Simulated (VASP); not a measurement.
# K2NaAsF6 (I4/m) in VASP: further runs, part 2 of 2

VASP 6.6.1.

## 4. Single point, PBEsol (atoms displaced along a vibrational mode)

Input file INCAR:

```
PREC     = Accurate       # precision mode
ENCUT    = 520            # plane-wave cutoff, eV
EDIFF    = 1E-6           # SCF threshold, eV
ISMEAR   = 0              # smearing method
SIGMA    = 0.05           # smearing width, eV
LREAL    = F              # projectors in reciprocal space
LASPH    = T              # aspherical terms in the spheres
NELM     = 80             # most SCF steps
ALGO     = Normal         # electronic algorithm
ISIF     = 2              # what is computed and relaxed
LWAVE    = F              # write WAVECAR
LCHARG   = T              # write CHGCAR
GGA      = PS             # functional
LELF     = T              # ELF
LVHAR    = T            
NBANDS   = 47             # bands
```

Input file KPOINTS:

```
regular mesh
0
Gamma
  6 6 6
```

Input file POSCAR:

```
K2NaAsF6
1.0
    0.0000000000      4.2682902665      4.2682902665
    4.2682902665      0.0000000000      4.2682902665
    4.2682902665      4.2682902665      0.0000000000
K Na As F
2 1 1 6
Direct
    0.2500000000      0.2500000000      0.2500000000
    0.7500000000      0.7500000000      0.7500000000
    0.5000000000      0.5000000000      0.5000000000
    0.0000000000      0.0000000000      0.0000000000
    0.2393469686      0.2393469686      0.7606530314
    0.2241183886      0.7758816114      0.7454244514
    0.7606530314      0.7606530314      0.2393469686
    0.2545755486      0.7454244514      0.2241183886
    0.7454244514      0.2545755486      0.7758816114
    0.7758816114      0.2241183886      0.2545755486
```

Potentials or basis: VASP PAW PBE potentials, release 64 (K_sv, Na_pv, As, F).

Started as:

```
$ cat potpaw_PBE.64/K_sv/POTCAR potpaw_PBE.64/Na_pv/POTCAR potpaw_PBE.64/As/POTCAR potpaw_PBE.64/F/POTCAR > POTCAR
$ mpirun -np 1 vasp_std > vasp.out
```

OUTCAR:

```text
PREC = Accurate
   ENCUT = 520
   EDIFF = 1E-6
   ISMEAR = 0
   LREAL = F
   LASPH = T
   NELM = 80
   ISIF = 2
   GGA = PS

 ion  position               nearest neighbor table
   1  0.250  0.250  0.250-
   2  0.750  0.750  0.750-
   3  0.500  0.500  0.500-   5 2.23   7 2.23   6 2.23   8 2.23   9 2.23  10 2.23
   4  0.000  0.000  0.000-   5 2.04   7 2.04   6 2.05   8 2.05   9 2.05  10 2.05
   5  0.239  0.239  0.761-   4 2.04   3 2.23
   6  0.224  0.776  0.745-   4 2.05   3 2.23
   7  0.761  0.761  0.239-   4 2.04   3 2.23
   8  0.255  0.745  0.224-   4 2.05   3 2.23
   9  0.745  0.255  0.776-   4 2.05   3 2.23
  10  0.776  0.224  0.255-   4 2.05   3 2.23

  LATTYP: Found a face centered cubic cell.
 ALAT       =     8.5365805330

  Lattice vectors:

 A1 = (   0.0000000000,   4.2682902665,   4.2682902665)
 A2 = (   4.2682902665,   0.0000000000,   4.2682902665)
 A3 = (   4.2682902665,   4.2682902665,   0.0000000000)

Analysis of symmetry for initial positions (statically):
=====================================================================
 Subroutine PRICEL returns:
 Original cell was already a primitive cell.

 Routine SETGRP: Setting up the symmetry group for a
 face centered cubic supercell.

 Subroutine GETGRP returns: Found  8 space group operations
 (whereof  8 operations were pure point group operations)
 out of a pool of 48 trial point group operations.

The static configuration has the point symmetry C_4h.

Analysis of symmetry for dynamics (positions and initial velocities):
=====================================================================
 Subroutine PRICEL returns:
 Original cell was already a primitive cell.

 Routine SETGRP: Setting up the symmetry group for a
 face centered cubic supercell.

[... 139 lines left out ...]
     AMIX     =   0.40;   BMIX     =  1.00
     AMIX_MAG =   1.60;   BMIX_MAG =  1.00
  volume/ion in A,a.u.               =      15.55       104.95
  Fermi-wavevector in a.u.,A,eV,Ry     =   1.266451  2.393245 21.822358  1.603898
  Thomas-Fermi vector in A             =   2.399651
   LORBIT       =      0    0 simple, 1 ext, 2 COOP (PROOUT), +10 PAW based schemes
   GGA     = PS    functional components
   LHFCALC =     F    Hartree Fock is set to
   AEXX    =    0.0000 exact exchange contribution
   IVDW    =     0    specifies the selected vdW correction
   LEPSILON=     F    determine dielectric tensor
   LRPA    =     F    only Hartree local field effects (RPA)
 non-spin polarized calculation
 Gauss-broadening in eV      SIGMA  =   0.05
  energy-cutoff  :      520.00
  volume of cell :      155.52
 maximum number of plane-waves:      4279
 NGX is ok and might be reduce to    48
   NGX = 23   NGY = 23   NGZ = 23

 number of electron      72.0000011 magnetization

 Free energy of the ion-electron system (eV)
  ---------------------------------------------------
  ext. energy  EPLUGINS =         0.00000000
  ---------------------------------------------------
  free energy    TOTEN  =       -45.80498693 eV

  energy without entropy =      -45.80498693  energy(sigma->0) =      -45.80498693

 E-fermi :   0.2392     XC(G=0):  -9.0759

 val. band max:       -0.0066080582   @ k =  -0.3333   0.5000   0.1667
 cond. band min:       4.4631374068   @ k =   0.5000   0.0000   0.0000
 fundamental gap:      4.4697454650
 Fermi energy:         0.2392027291

 k-point     1 :       0.0000    0.0000    0.0000
  band No.  band energies     occupation
      1     -28.2972      2.00000
      2     -28.2753      2.00000
      3     -22.3697      2.00000
      4     -21.9905      2.00000
      5     -21.9715      2.00000
      6     -21.9715      2.00000
[... 1189 lines left out ...]
     46       9.3620      0.00000
     47       9.5276      0.00000

 [... further k-points ...]
[... 5 lines left out ...]
  --------------------------------------------------------------------------------------
  -------------------------------------------------------------------------------------
  Total       -0.2436277     -0.2436277     -0.1050678      0.0000000      0.0000000      0.0000000
  in kB       -2.5098363     -2.5098363     -1.0824011      0.0000002      0.0000000      0.0000000
  external PRESSURE =      -2.0340246 kB  Pullay stress =       0.0000000 kB

 VOLUME and BASIS-vectors are now :
 -----------------------------------------------------------------------------
  energy-cutoff  :      520.00
  volume of cell :      155.52
      direct lattice vectors                 reciprocal lattice vectors
     0.000000000  4.268290267  4.268290267    -0.117142923  0.117142923  0.117142923
     4.268290267  0.000000000  4.268290267     0.117142923 -0.117142923  0.117142923
     4.268290267  4.268290267  0.000000000     0.117142923  0.117142923 -0.117142923

 POSITION                                       TOTAL-FORCE (eV/Angst)
 -----------------------------------------------------------------------------------
      2.13415      2.13415      2.13415        -0.000000      0.000000     -0.000000
      6.40244      6.40244      6.40244        -0.000000      0.000000      0.000000
      4.26829      4.26829      4.26829        -0.000000      0.000000     -0.000000
      0.00000      0.00000      0.00000        -0.000000      0.000000     -0.000000
      4.26829      4.26829      2.04320        -0.000000      0.000000     -0.005483
      6.49338      4.13829      4.26829         0.024864     -0.046178     -0.000000
      4.26829      4.26829      6.49338        -0.000000      0.000000      0.005483
      4.13829      2.04320      4.26829        -0.046178     -0.024864     -0.000000
      4.39829      6.49338      4.26829         0.046178      0.024864     -0.000000
      2.04320      4.39829      4.26829        -0.024864      0.046178     -0.000000
 -----------------------------------------------------------------------------------
    total drift:                               -0.000000     -0.000000      0.000000

  FREE ENERGIE OF THE ION-ELECTRON SYSTEM (eV)
  ---------------------------------------------------
  free  energy   TOTEN  =       -45.8049869267 eV

  energy  without entropy=      -45.8049869267  energy(sigma->0) =      -45.80498693
```

Wall time 5.6 min (1 thread of Intel Xeon Platinum 8488C (Sapphire Rapids), shared host); peak memory 0.46 GiB.

What came out:

```
Free energy            : -45.8050 eV
Pressure               : -0.2 GPa
Largest force          : 0.052 eV/Å
Band gap on the k mesh : 4.47 eV (least direct gap 4.56 eV)
```

Forces on the atoms (eV/Å):
```
K    0.000  0.000  0.000
K    0.000  0.000  0.000
Na   0.000  0.000  0.000
As   0.000  0.000  0.000
F    0.000  0.000 -0.005
F    0.025 -0.046  0.000
F    0.000  0.000  0.005
F   -0.046 -0.025  0.000
F    0.046  0.025  0.000
F   -0.025  0.046  0.000
```

Stress tensor (GPa, compression positive):
```
-0.25  0.00  0.00
 0.00 -0.25  0.00
 0.00  0.00 -0.11
```

Caveat: the cell differs from its parent crystal (atoms displaced along a vibrational mode); the PAW data sets were made with another functional, which shifts forces and pressure a little. A k mesh can miss the band edges.

## 5. Summary

| cell | gap on the mesh (eV) | pressure (GPa) | largest force (eV/Å) |
| --- | --- | --- | --- |
| as given, atomic positions A | 4.49 | -0.5 | 0.14 |
| as given, atomic positions B | 4.48 | -0.3 | 0.09 |
| as given, atomic positions C | 4.47 | -0.2 | 0.05 |

Alike in all rows: task single point; level PBEsol; potentials or basis VASP PAW PBE potentials, release 64 (K_sv, Na_pv, As, F); no spin polarisation; k mesh 6 × 6 × 6; cutoff (eV) 520; smearing gaussian 0.05 eV.

Caveats: the PAW data sets were made with another functional, which shifts forces and pressure a little.

Absolute energies hang on the potentials; compare differences alone.
